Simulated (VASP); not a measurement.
## CsAuBr3: the band gap up a ladder of functionals

Aim: the band gap of CsAuBr3 at many levels of theory on one cell, with the cost of each. The levels: LDA, r2SCAN, TB-mBJ, BLYP, HSE06, LDA + SOC and TB-mBJ + SOC. The start is a computed cell from the Materials Project.

Program: VASP 6.6.1. Level of theory: LDA; plane waves and PAW (Cs_sv, Au, Br), in the first sound run; inputs show where later runs differ. Results are calculated unless marked as measured.

## (1) The structure

Symmetry: I4/mmm, No. 139, tetragonal system. The conventional cell has a = 7.810 Å, b = 7.810 Å, c = 11.461 Å, α = 90.00°, β = 90.00°, γ = 90.00°. Nearest to Cs lie 12 Br at 3.93 to 3.99 Å. Au has 4 Br at 2.49 Å nearest. Nearest to Au lie 6 Br at 2.44 to 3.03 Å. Nearest to Br lie 2 Au at 2.44 to 3.29 Å and 4 Cs at 3.93 Å. Nearest to Br lie 2 Au at 2.49 to 3.03 Å and 4 Cs at 3.99 Å. Farther neighbours and most contacts between anions are not listed.

## (2) Bands with LDA, k 3×3×3

The mesh alone shows little of the dispersion and can miss band extrema, so KPOINTS_OPT adds a path through the symmetry points after the self-consistent cycle. LDA, the lowest rung, knows the local density alone.

The input, INCAR:

```
SYSTEM = CsAuBr3
PREC = Accurate
ENCUT = 400
EDIFF = 1E-06
NELM = 100
ISMEAR = 0
SIGMA = 0.02
LREAL = .FALSE.
ALGO = Normal
GGA = CA
NBANDS = 65
LASPH = .TRUE.
LORBIT = 11
LWAVE = .FALSE.
LCHARG = .FALSE.
KPAR = 2
NCORE = 4
```

The input, POSCAR:

```
CsAuBr3
1.0
   -3.9050657301      3.9050657301      5.7306000995
    3.9050657301     -3.9050657301      5.7306000995
    3.9050657301      3.9050657301     -5.7306000995
Cs Au Br
2 2 6
Direct
    0.2500000000      0.7500000000      0.5000000000
    0.7500000000      0.2500000000      0.5000000000
    0.0000000000      0.0000000000      0.0000000000
    0.5000000000      0.5000000000      0.0000000000
    0.2869080200      0.2869080200      0.0000000000
    0.2254450000      0.7745550000      0.0000000000
    0.7130919800      0.7130919800      0.0000000000
    0.2254450000      0.2254450000      0.4508900000
    0.7745550000      0.2254450000      0.0000000000
    0.7745550000      0.7745550000      0.5491100000
```

The input, KPOINTS:

```
Automatic mesh
0
Gamma
3 3 3
0 0 0
```

The input, KPOINTS_OPT:

```
Line mode
12
Line-mode
Reciprocal
  0.00000000   0.00000000   0.00000000 GAMMA
  0.00000000   0.00000000   0.50000000 X

  0.00000000   0.00000000   0.50000000 X
 -0.23218090   0.23218090   0.50000000 Y

 -0.23218090   0.23218090   0.50000000 Y
 -0.36609045   0.36609045   0.36609045 S

 -0.36609045   0.36609045   0.36609045 S
  0.00000000   0.00000000   0.00000000 GAMMA

  0.00000000   0.00000000   0.00000000 GAMMA
  0.50000000   0.50000000  -0.50000000 Z

  0.50000000   0.50000000  -0.50000000 Z
  0.36609045   0.63390955  -0.36609045 S1

  0.36609045   0.63390955  -0.36609045 S1
  0.00000000   0.50000000   0.00000000 N

  0.00000000   0.50000000   0.00000000 N
  0.25000000   0.25000000   0.25000000 P

  0.25000000   0.25000000   0.25000000 P
  0.50000000   0.50000000  -0.23218090 Y1

  0.50000000   0.50000000  -0.23218090 Y1
  0.50000000   0.50000000  -0.50000000 Z

  0.00000000   0.00000000   0.50000000 X
  0.25000000   0.25000000   0.25000000 P
```

The projector-augmented-wave data sets are Cs_sv, Au and Br (PBE family, release 64).

Launch:

```bash
mpirun -np 8 vasp_std
```

What it wrote:

```text
[banner, memory and clock lines left out]
running    8 mpi-ranks, on    1 nodes
 distrk:  each k-point on    4 cores,    2 groups
 distr:  one band on    4 cores,    1 groups

 POSCAR found type information on POSCAR CsAuBr
 POSCAR found :  3 types and      10 ions
|                                                                             |
|               ----> ADVICE to this user running VASP <----                  |
|                                                                             |
|     You enforced a specific xc type in the INCAR file but a different       |
|     [... a line on the potential file left out ...]
|     I HOPE YOU KNOW WHAT YOU ARE DOING!                                     |
|                                                                             |

 LDA part: xc-table for (Slater(with rela. corr.)+CA(PZ))
 , standard interpolation
 POSCAR, INCAR and KPOINTS ok, starting setup
 FFT: planning ... GRIDC
 FFT: planning ... GRID_SOFT
 FFT: planning ... GRID
 WAVECAR not read
 entering main loop
       N       E                     dE             d eps       ncg     rms          rms(c)
DAV:   1     0.465443724868E+03    0.46544E+03   -0.28990E+04   780   0.866E+02
DAV:   2     0.422709198613E+01   -0.46122E+03   -0.43923E+03   998   0.190E+02
DAV:   3    -0.349713253140E+02   -0.39198E+02   -0.38893E+02   928   0.588E+01
DAV:   4    -0.354594093034E+02   -0.48808E+00   -0.48758E+00   912   0.748E+00
DAV:   5    -0.354643418393E+02   -0.49325E-02   -0.49317E-02   936   0.739E-01    0.163E+01
DAV:   6    -0.327222738577E+02    0.27421E+01   -0.10226E+01   852   0.163E+01    0.125E+01
DAV:   7    -0.326541904799E+02    0.68083E-01   -0.15739E+00   871   0.499E+00    0.608E+00
DAV:   8    -0.326094569940E+02    0.44733E-01   -0.14613E-01   912   0.188E+00    0.218E+00
DAV:   9    -0.326014240954E+02    0.80329E-02   -0.24168E-02   894   0.920E-01    0.447E-01
DAV:  10    -0.326010238155E+02    0.40028E-03   -0.34490E-03   928   0.252E-01    0.195E-01
DAV:  11    -0.326010092805E+02    0.14535E-04   -0.89322E-04   919   0.131E-01    0.808E-02
DAV:  12    -0.326009795048E+02    0.29776E-04   -0.12223E-04   864   0.727E-02    0.239E-02
DAV:  13    -0.326009805590E+02   -0.10543E-05   -0.17443E-05   911   0.138E-02    0.662E-03
DAV:  14    -0.326009805930E+02   -0.34004E-07   -0.12770E-06   640   0.457E-03
   1 F= -.32600981E+02 E0= -.32600981E+02  d E =-.789359E-18
 Start KPOINTS_OPT (optional k-point list driver)
k-point batch [1-6\132]
       N       E                     dE             ncg
DAV:   1     0.411579433500E+03   -0.95564E+03      780
DAV:   2    -0.236312628386E+04   -0.27747E+04     1020
DAV:   4    -0.260288904068E+04   -0.28872E+01      904
DAV:   5    -0.260291937344E+04   -0.30333E-01      920
DAV:   6    -0.260292003870E+04   -0.66526E-03      904
DAV:   7    -0.260292005863E+04   -0.19937E-04      928
DAV:   8    -0.260292005928E+04   -0.64569E-06      712
[...]
k-point batch [127-132\132]
       N       E                     dE             ncg
DAV:   1     0.367483015575E+03   -0.78251E+04      780
DAV:   2    -0.240717586391E+04   -0.27747E+04      999
DAV:   3    -0.262420798818E+04   -0.21703E+03      960
DAV:   4    -0.262675201028E+04   -0.25440E+01      944
DAV:   5    -0.262677962602E+04   -0.27616E-01      992
DAV:   6    -0.262678023933E+04   -0.61331E-03      960
DAV:   7    -0.262678025779E+04   -0.18457E-04      984
DAV:   8    -0.262678025836E+04   -0.57464E-06      760
```

Wall time 1.7 min (8 MPI ranks of Intel Xeon 6975P-C (Granite Rapids), shared host); peak memory 1.9 GiB; 13 min of CPU time.

Lines that name or quote the potential files are left out of all logs, and their timing lines are given in words.

From OUTCAR (step 2):

```text
ion  position               nearest neighbor table
   1  0.250  0.750  0.500-
   2  0.750  0.250  0.500-
   3  0.000  0.000  0.000-   6 2.49   8 2.49   9 2.49  10 2.49
   4  0.500  0.500  0.000-   5 2.44   7 2.44   6 3.03  10 3.03   9 3.03   8 3.03
   5  0.287  0.287  0.000-   4 2.44
   6  0.225  0.775  0.000-   3 2.49   4 3.03
   7  0.713  0.713  0.000-   4 2.44
   8  0.225  0.225  0.451-   3 2.49   4 3.03
   9  0.775  0.225  0.000-   3 2.49   4 3.03
  10  0.775  0.775  0.549-   3 2.49   4 3.03

  LATTYP: Found a body centered tetragonal cell.
 ALAT       =     7.8101314602
 C/A-ratio  =     1.4674785255

 Subroutine GETGRP returns: Found 16 space group operations
 (whereof 16 operations were pure point group operations)

The static configuration has the point symmetry D_4h.

 Found      6 irreducible k-points:

   k-points           NKPTS =      6   k-points in BZ     NKDIM =      6   number of bands    NBANDS=     65

   dimension x,y,z NGX =    54 NGY =   54 NGZ =   54
   dimension x,y,z NGXF=   108 NGYF=  108 NGZF=  108

   ENCUT  =  400.0 eV  29.40 Ry    5.42 a.u.  12.98 12.98 12.98*2*pi/ulx,y,z

   NELECT =      82.0000    total number of electrons

 k-points in reciprocal lattice and weights: Automatic mesh
   0.00000000  0.00000000  0.00000000       0.037
   0.33333333  0.00000000 -0.00000000       0.296
   0.33333333  0.33333333 -0.00000000       0.296
  -0.33333333  0.33333333  0.00000000       0.148
  -0.33333333  0.33333333  0.33333333       0.148
  -0.33333333 -0.33333333  0.33333333       0.074

 average (electrostatic) potential at core
       1 -49.2099       2 -49.2099       3 -72.7082       4 -71.5892       5 -64.1116
       6 -64.3275       7 -64.1116       8 -64.3275       9 -64.3275      10 -64.3275

 E-fermi :   0.3391

 k-point     1 :       0.0000    0.0000    0.0000
  band No.  band energies     occupation
    ...
     37      -0.6980      2.00000
     38      -0.3745      2.00000
     39      -0.2110      2.00000
     40      -0.1159      2.00000
     41      -0.1159      2.00000
     42       1.9022      0.00000
     43       2.9298      0.00000
     44       4.5125      0.00000
     45       5.0733      0.00000
     46       5.1593      0.00000
    ...

 k-point     2 :       0.3333    0.0000   -0.0000
  band No.  band energies     occupation
    ...
     37      -0.4979      2.00000
     38      -0.4015      2.00000
     39      -0.3510      2.00000
     40      -0.2310      2.00000
     41       0.2191      2.00000
     42       1.2397      0.00000
     43       3.2094      0.00000
     44       4.6066      0.00000
     45       5.1779      0.00000
     46       5.7099      0.00000
    ...

 k-point     3 :       0.3333    0.3333   -0.0000
  band No.  band energies     occupation
    ...
     37      -0.5861      2.00000
     38      -0.4223      2.00000
     39      -0.4018      2.00000
     40      -0.3754      2.00000
     41      -0.2664      2.00000
     42       1.5803      0.00000
     43       4.1836      0.00000
     44       4.7443      0.00000
     45       6.1235      0.00000
     46       6.1365      0.00000
    ...

  Total       -5.2726594     -5.2726594     -5.0205846      0.0000000     -0.0000000      0.0000000
  in kB      -24.1670429    -24.1670429    -23.0116668      0.0000000     -0.0000000      0.0000000
  external PRESSURE =     -23.7819175 kB  Pullay stress =       0.0000000 kB

  energy-cutoff  :      400.00
  volume of cell :      349.56
      direct lattice vectors                 reciprocal lattice vectors
    -3.905065730  3.905065730  5.730600100     0.000000000  0.128038818  0.087250897
     3.905065730 -3.905065730  5.730600100     0.128038818  0.000000000  0.087250897
     3.905065730  3.905065730 -5.730600100     0.128038818  0.128038818  0.000000000

 POSITION                                       TOTAL-FORCE (eV/Angst)
 -----------------------------------------------------------------------------------
      3.90507      0.00000      2.86530         0.000000      0.000000      0.000000
      0.00000      3.90507      2.86530         0.000000      0.000000      0.000000
      0.00000      0.00000      0.00000        -0.000000     -0.000000      0.000000
      0.00000      0.00000      5.73060        -0.000000      0.000000      0.000000
      0.00000      0.00000      3.28831        -0.000000     -0.000000      0.243626
      2.14431     -2.14431      5.73060         0.043382     -0.043382      0.000000
      0.00000      0.00000      8.17289        -0.000000     -0.000000     -0.243626
      1.76076      1.76076      0.00000        -0.043382     -0.043382      0.000000
     -2.14431      2.14431      5.73060        -0.043382      0.043382      0.000000
      2.14431      2.14431      5.73060         0.043382      0.043382      0.000000
 -----------------------------------------------------------------------------------
    total drift:                                0.000000     -0.000000     -0.000000

  FREE ENERGIE OF THE ION-ELECTRON SYSTEM (eV)
  ---------------------------------------------------
  free  energy   TOTEN  =       -32.6009805930 eV

  energy  without entropy=      -32.6009805930  energy(sigma->0) =      -32.60098059

 total charge
# of ion       s       p       d       tot
------------------------------------------
    1        1.888   4.663   0.018   6.569
    2        1.888   4.663   0.018   6.569
    3        0.575   0.366   8.666   9.607
    4        0.569   0.254   8.768   9.591
    5        1.604   3.179   0.025   4.807
    6        1.613   3.146   0.025   4.784
    7        1.604   3.179   0.025   4.807
    8        1.613   3.146   0.025   4.784
    9        1.613   3.146   0.025   4.784
   10        1.613   3.146   0.025   4.784
--------------------------------------------------
tot         14.579  28.886  17.621  61.086

[... 3 further parts left out ...]
```

Spin-orbit coupling is off here; with elements this heavy it splits and shifts levels by tenths of an eV or more. The PAW data sets were made with PBE, though LDA sets exist; this is a small mismatch. At this level the cell is under a tension of 2.4 GPa, so at these settings it is away from equilibrium.

This step gave:

```
SCF cycles                        : 14
electrons                         : 82
bands                             : 65
irreducible k-points              : 6
symmetry operations               : 16
free energy (TOTEN)               : -32.60 eV
Fermi energy                      : 0.3391 eV
pressure                          : -2.378 GPa
metallic                          : no
least gap on mesh and path        : 0.6256 eV
least direct gap on mesh and path : 0.6388 eV
valence top at k                  : -0.1997, 0.1997, 0.1997
conduction bottom at k            : 0, 0.5, 0
least direct gap at k             : -0.2330, 0.2330, 0.2330
```

Electronic bands along the path, in eV, zero at the valence-band top; v1 is the highest filled band, c1 the lowest empty one:

```
          point     v4     v3     v2     v1    c1    c2    c3    c4
              Γ  -0.75  -0.59  -0.49  -0.49  1.53  2.55  4.14  4.70
0.45 of the way  -0.75  -0.64  -0.51  -0.31  1.15  2.82  4.61  5.05
              X  -0.96  -0.80  -0.76  -0.52  1.62  4.11  5.36  5.48
0.45 of the way  -0.97  -0.81  -0.75  -0.56  1.45  4.15  4.90  5.57
              Y  -0.77  -0.72  -0.63  -0.44  1.03  4.31  4.36  5.90
0.55 of the way  -0.74  -0.70  -0.64  -0.46  1.01  4.15  4.33  5.69
              S  -0.73  -0.70  -0.64  -0.59  1.05  4.10  4.27  5.60
0.55 of the way  -0.79  -0.62  -0.55  -0.06  0.86  2.74  4.53  4.87
              Γ  -0.75  -0.59  -0.49  -0.49  1.53  2.55  4.14  4.70
0.45 of the way  -0.86  -0.63  -0.63  -0.59  1.53  2.70  4.44  5.18
              Z  -1.05  -0.66  -0.66  -0.60  1.52  3.98  5.30  5.47
0.45 of the way  -1.03  -0.67  -0.65  -0.63  1.41  4.01  5.03  5.38
             S1  -0.73  -0.70  -0.64  -0.59  1.05  4.10  4.27  5.60
0.45 of the way  -0.81  -0.76  -0.63  -0.27  0.78  3.74  3.81  5.51
              N  -0.83  -0.80  -0.61  -0.10  0.63  3.38  3.52  5.30
0.45 of the way  -0.86  -0.81  -0.69  -0.67  1.13  3.61  3.97  5.56
              P  -1.00  -0.81  -0.72  -0.72  1.44  3.99  4.72  5.98
0.55 of the way  -0.92  -0.80  -0.76  -0.61  1.35  4.08  4.49  5.67
             Y1  -0.77  -0.72  -0.63  -0.44  1.03  4.31  4.36  5.90
0.55 of the way  -0.82  -0.67  -0.66  -0.66  1.30  4.04  4.88  5.46
              Z  -1.05  -0.66  -0.66  -0.60  1.52  3.98  5.30  5.47
      jump to X  -0.96  -0.80  -0.76  -0.52  1.62  4.11  5.36  5.48
0.45 of the way  -0.94  -0.81  -0.78  -0.57  1.55  4.06  4.95  5.59
              P  -1.00  -0.81  -0.72  -0.72  1.44  3.99  4.72  5.98
```

Of the projections kept (Cs, Au, Br), the largest for each band there; the rest of the weight can lie on other orbitals:

```
point       v4       v3       v2       v1       c1       c2       c3       c4
    Γ  Au 0.79  Br 1.00  Br 0.81  Br 0.81  Br 0.55  Au 0.50  Br 0.52  Au 0.41
    X  Br 0.71  Br 0.76  Br 0.57  Br 0.83  Br 0.53  Au 0.51  Au 0.53  Br 0.54
    Y  Br 0.91  Br 0.59  Br 0.72  Au 0.52  Br 0.54  Au 0.52  Au 0.53  Br 0.52
    S  Br 0.99  Br 0.61  Br 0.64  Au 0.53  Br 0.55  Au 0.54  Au 0.54  Br 0.54
    Γ  Au 0.79  Br 1.00  Br 0.81  Br 0.81  Br 0.55  Au 0.50  Br 0.52  Au 0.41
    Z  Br 0.67  Br 0.61  Br 0.61  Br 1.00  Br 0.55  Au 0.52  Br 0.50  Au 0.52
```

Force by atom:

```
atom  x (eV/Å)  y (eV/Å)  z (eV/Å)   size
 Cs1     0.000     0.000     0.000  0.000
 Cs2     0.000     0.000     0.000  0.000
 Au3     0.000     0.000     0.000  0.000
 Au4     0.000     0.000     0.000  0.000
 Br5     0.000     0.000     0.244  0.244
 Br6     0.043    -0.043     0.000  0.061
 Br7     0.000     0.000    -0.244  0.244
 Br8    -0.043    -0.043     0.000  0.061
 Br9    -0.043     0.043     0.000  0.061
Br10     0.043     0.043     0.000  0.061
```

The gap is 0.63 eV, indirect. The direct gap lies only 0.013 eV higher.

[end of part 1 of 5]

[Lines on the potential files, build, host, timing and source positions are cut from VASP's logs without a mark.]

[Logs are printed without paths, hosts, clocks, repeated set-up lines and the standing remarks that a program may print on its own settings, such as how far it seeks lower states.]

[Hosts, paths, dates, database ids (printed as entryN), source tags and the programs' standing remarks are cut or masked in the printed files.]

[A measured line is paired with the nearest computed mode of its activity, which favours agreement.]

[In band tables of VASP the shares of atoms and orbitals are scaled to a sum of 1 inside the atoms' spheres.]
